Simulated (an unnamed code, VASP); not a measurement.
# Si54C53 (V_C2): VASP beside the unnamed code, part 2 of 2

Aim: how closely do two programs agree when they are given the same cell, functional and k mesh? Of the first pair: The structure shown is the start of the unnamed-code relaxation below; VASP solves that cell, so the two are compared at the walk's first step.

VASP 6.6.1 and the unnamed code.

So far. Step 3 (VASP: single point, r2SCAN, start cell, pair 1): The run ends at a pressure of -3.55 GPa, with forces up to 3.2 eV/Å.

### 6. VASP: single point, r2SCAN, relaxed atoms in a fixed cell, pair 2

Level of this step: r2SCAN; plane waves and PAW (Si, C) (VASP).

The same cell, functional and mesh now go to VASP, with its own data sets.

Contents of INCAR:

```
SYSTEM = Si54C53
PREC = Accurate
ENCUT = 580
EDIFF = 1E-06
NELM = 120
ISMEAR = 0
SIGMA = 0.01
LREAL = Auto
ALGO = Normal
METAGGA = R2SCAN
LASPH = .TRUE.
NELECT = 426
NBANDS = 288
LORBIT = 11
LWAVE = .FALSE.
LCHARG = .FALSE.
ISIF = 2
ISYM = 0
GGA_COMPAT = .FALSE.
EFERMI = MIDGAP
LMIXTAU = .TRUE.
NCORE = 2
```

Contents of POSCAR:

```
Si54C53
1.0
    9.2359949358      0.0000000000      0.0000000000
   -4.6179974679      7.9986062436      0.0000000000
    0.0000000000      0.0000000000     15.1078644000
Si C
54 53
Direct
    0.1111458243      0.2214602373      0.8331661112
    0.2218127851      0.1107962112      0.3324652405
[... 2 atom lines left out ...]
    0.0000128661      0.0015514776      0.5001022121
[... 2 atom lines left out ...]
    0.2203322485      0.4432624576      0.3318013997
[... 5 atom lines left out ...]
    0.2226753439      0.7794453019      0.3319676022
[... 1 atom line left out ...]
    0.1124238327      0.8895751160      0.1658286035
    0.9997446745      0.6654667428      0.5005023178
[... 2 atom lines left out ...]
    0.5532041464      0.1099752643      0.3319956471
[... 1 atom line left out ...]
    0.4431413986      0.2203560332      0.1658537109
[... 3 atom lines left out ...]
    0.5478648187      0.4303245324      0.3300609186
    0.5552689602      0.4443222367      0.6680473780
    0.4424033780      0.5546105847      0.1653453344
    0.3310191407      0.3325570454      0.5001384289
[... 2 atom lines left out ...]
    0.5490953639      0.7836845528      0.3303674892
    0.5552205479      0.7773218111      0.6681794092
    0.4434158734      0.8892032717      0.1656596325
    0.3310592301      0.6654164838      0.5005652890
[... 2 atom lines left out ...]
    0.8893722528      0.1123000527      0.3318142973
[... 2 atom lines left out ...]
    0.6672075774      0.0015403361      0.5005997604
[... 2 atom lines left out ...]
    0.8892040806      0.4434165615      0.3317055691
[... 1 atom line left out ...]
    0.7782075386      0.5543639659      0.1654073607
    0.6671979002      0.3328210486      0.5005618556
[... 2 atom lines left out ...]
    0.9022865666      0.7847599737      0.3299228615
    0.8882701237      0.7773220122      0.6679777008
    0.7780476284      0.8902492082      0.1653216260
    0.6656949747      0.6667382329      0.5084103795
[... 2 atom lines left out ...]
    0.9982831254      0.9996806222      0.3745666902
[... 1 atom line left out ...]
    0.2214957684      0.1111598351      0.2084166328
[... 5 atom lines left out ...]
    0.2214776307      0.4441603841      0.2078921582
    0.2215563887      0.4439900683      0.5415429929
[... 2 atom lines left out ...]
    0.9972251628      0.6649411251      0.3749529779
[... 5 atom lines left out ...]
    0.3323816229      0.0002551962      0.3745382937
[... 5 atom lines left out ...]
    0.3328935245      0.3343129483      0.3746053532
[... 1 atom line left out ...]
    0.5562399939      0.4468286660      0.2084542078
    0.5546195953      0.4436188026      0.5400806120
[... 2 atom lines left out ...]
    0.3326825812      0.6650224312      0.3749909629
[... 1 atom line left out ...]
    0.5559864591      0.7766861943      0.2082544742
    0.5546034541      0.7779480312      0.5405923544
[... 2 atom lines left out ...]
    0.6676212592      0.0000610319      0.3750440033
[... 1 atom line left out ...]
    0.8884529322      0.1111180105      0.2078946356
    0.8886941429      0.1111106885      0.5415412715
[... 2 atom lines left out ...]
    0.6676958326      0.3354278680      0.3750070519
[... 1 atom line left out ...]
    0.8884167649      0.4441550408      0.2078855856
    0.8885583078      0.4441264543      0.5416166774
[... 3 atom lines left out ...]
    0.8858617527      0.7763705050      0.2083318130
    0.8888593580      0.7779634667      0.5400431437
    0.7776093277      0.8882930260      0.0415504531
```

Contents of KPOINTS:

```
Points of the shifted mesh
1
Reciprocal
 0.2500000000  0.2500000000  0.2500000000 1
```

Potentials, in the order of the species: Si and C (PBE family, release 64).

Started as:

```bash
> mpirun -np 8 vasp_std
```

The program printed:

```text
[banner, memory and clock lines left out]
running    8 mpi-ranks, on    1 nodes
[...]
[... a notice as in an earlier step ...]

 LDA part: xc-table for (None), standard interpolation
 POSCAR, INCAR and KPOINTS ok, starting setup
[...]
entering main loop
       N       E                     dE             d eps       ncg     rms          rms(c)
DAV:   1     0.117927632552E+04    0.11793E+04   -0.21478E+05   576   0.151E+03
DAV:   2    -0.104547772429E+04   -0.22248E+04   -0.21022E+04   704   0.255E+02
DAV:   3    -0.120677684823E+04   -0.16130E+03   -0.15955E+03   704   0.637E+01
DAV:   4    -0.121051732567E+04   -0.37405E+01   -0.37257E+01   704   0.106E+01
DAV:   5    -0.121061669502E+04   -0.99369E-01   -0.99221E-01   712   0.166E+00BRMIX: very serious problems
 the old and the new charge density differ
 old charge density:   428.00000 new  426.00000
    0.668E+01
DAV:   6    -0.110936659561E+04    0.10125E+03   -0.29123E+02   656   0.236E+01    0.373E+01
DAV:   7    -0.105120684551E+04    0.58160E+02   -0.20451E+01   712   0.829E+00    0.149E+01
DAV:   8    -0.110409733245E+04   -0.52890E+02   -0.14367E+01   608   0.779E+00    0.106E+01
DAV:   9    -0.107647672699E+04    0.27621E+02   -0.42011E+00   624   0.442E+00    0.490E+00
[...]
DAV:  26    -0.105193304689E+04   -0.57376E-05   -0.16999E-06   408   0.369E-03    0.640E-03
DAV:  27    -0.105193304791E+04   -0.10230E-05   -0.15858E-06   336   0.267E-03    0.337E-03
DAV:  28    -0.105193304781E+04    0.10175E-06   -0.29182E-07   336   0.107E-03
   1 F= -.10519330E+04 E0= -.10519330E+04  d E =0.000000E+00
```

Parts of OUTCAR (step 6):

```text
  FREE ENERGIE OF THE ION-ELECTRON SYSTEM (eV)
  ---------------------------------------------------
  free  energy   TOTEN  =     -1051.9330478130 eV

  energy  without entropy=    -1051.9330478130  energy(sigma->0) =    -1051.93304781
```

The run ends at a pressure of -3.86 GPa, with forces up to 0.030 eV/Å.

### 7. Differences

Compared:

| quantity | unnamed code | VASP | difference |
| --- | --- | --- | --- |
| gap on the k mesh (eV) | 2.068 | 2.057 | +0.011 |

The largest component of a force difference here is 22 meV/Å. A gap on the mesh is an upper bound, since the band edges may lie between its points. The cell carries a charge of +2 e against a uniform background, so its pressure also hangs on how the neutralising background is counted, and in a defect's cell a gap may be the spacing between its levels.

### 8. Outcome

| Quantity | Value |
| --- | --- |
| r.m.s. force difference (single point, r2SCAN, start cell, pair 1) | 0.60 % of the r.m.s. force |
| difference in gap on the k mesh (single point, r2SCAN, relaxed atoms in a fixed cell, pair 2) | 0.011 eV |

**Reading.** The r.m.s. force difference is 0.60 % of the r.m.s. force (single point, r2SCAN, start cell, pair 1), within the 3 % picked in this series as the mark of a large difference. Such differences can come from data sets, numerical settings and the points named under the comparisons, not from the functional's error against experiment.

[Lines on the potential files, build, host, timing and source positions are cut from VASP's logs without a mark.]

[Logs are printed without paths, hosts, clocks, repeated set-up lines and the standing remarks that a program may print on its own settings, such as how far it seeks lower states.]

[Hosts, paths, dates, database ids (printed as entryN), source tags and the programs' standing remarks are cut or masked in the printed files.]

[VASP runs that did not converge can be left out without a line of their own.]
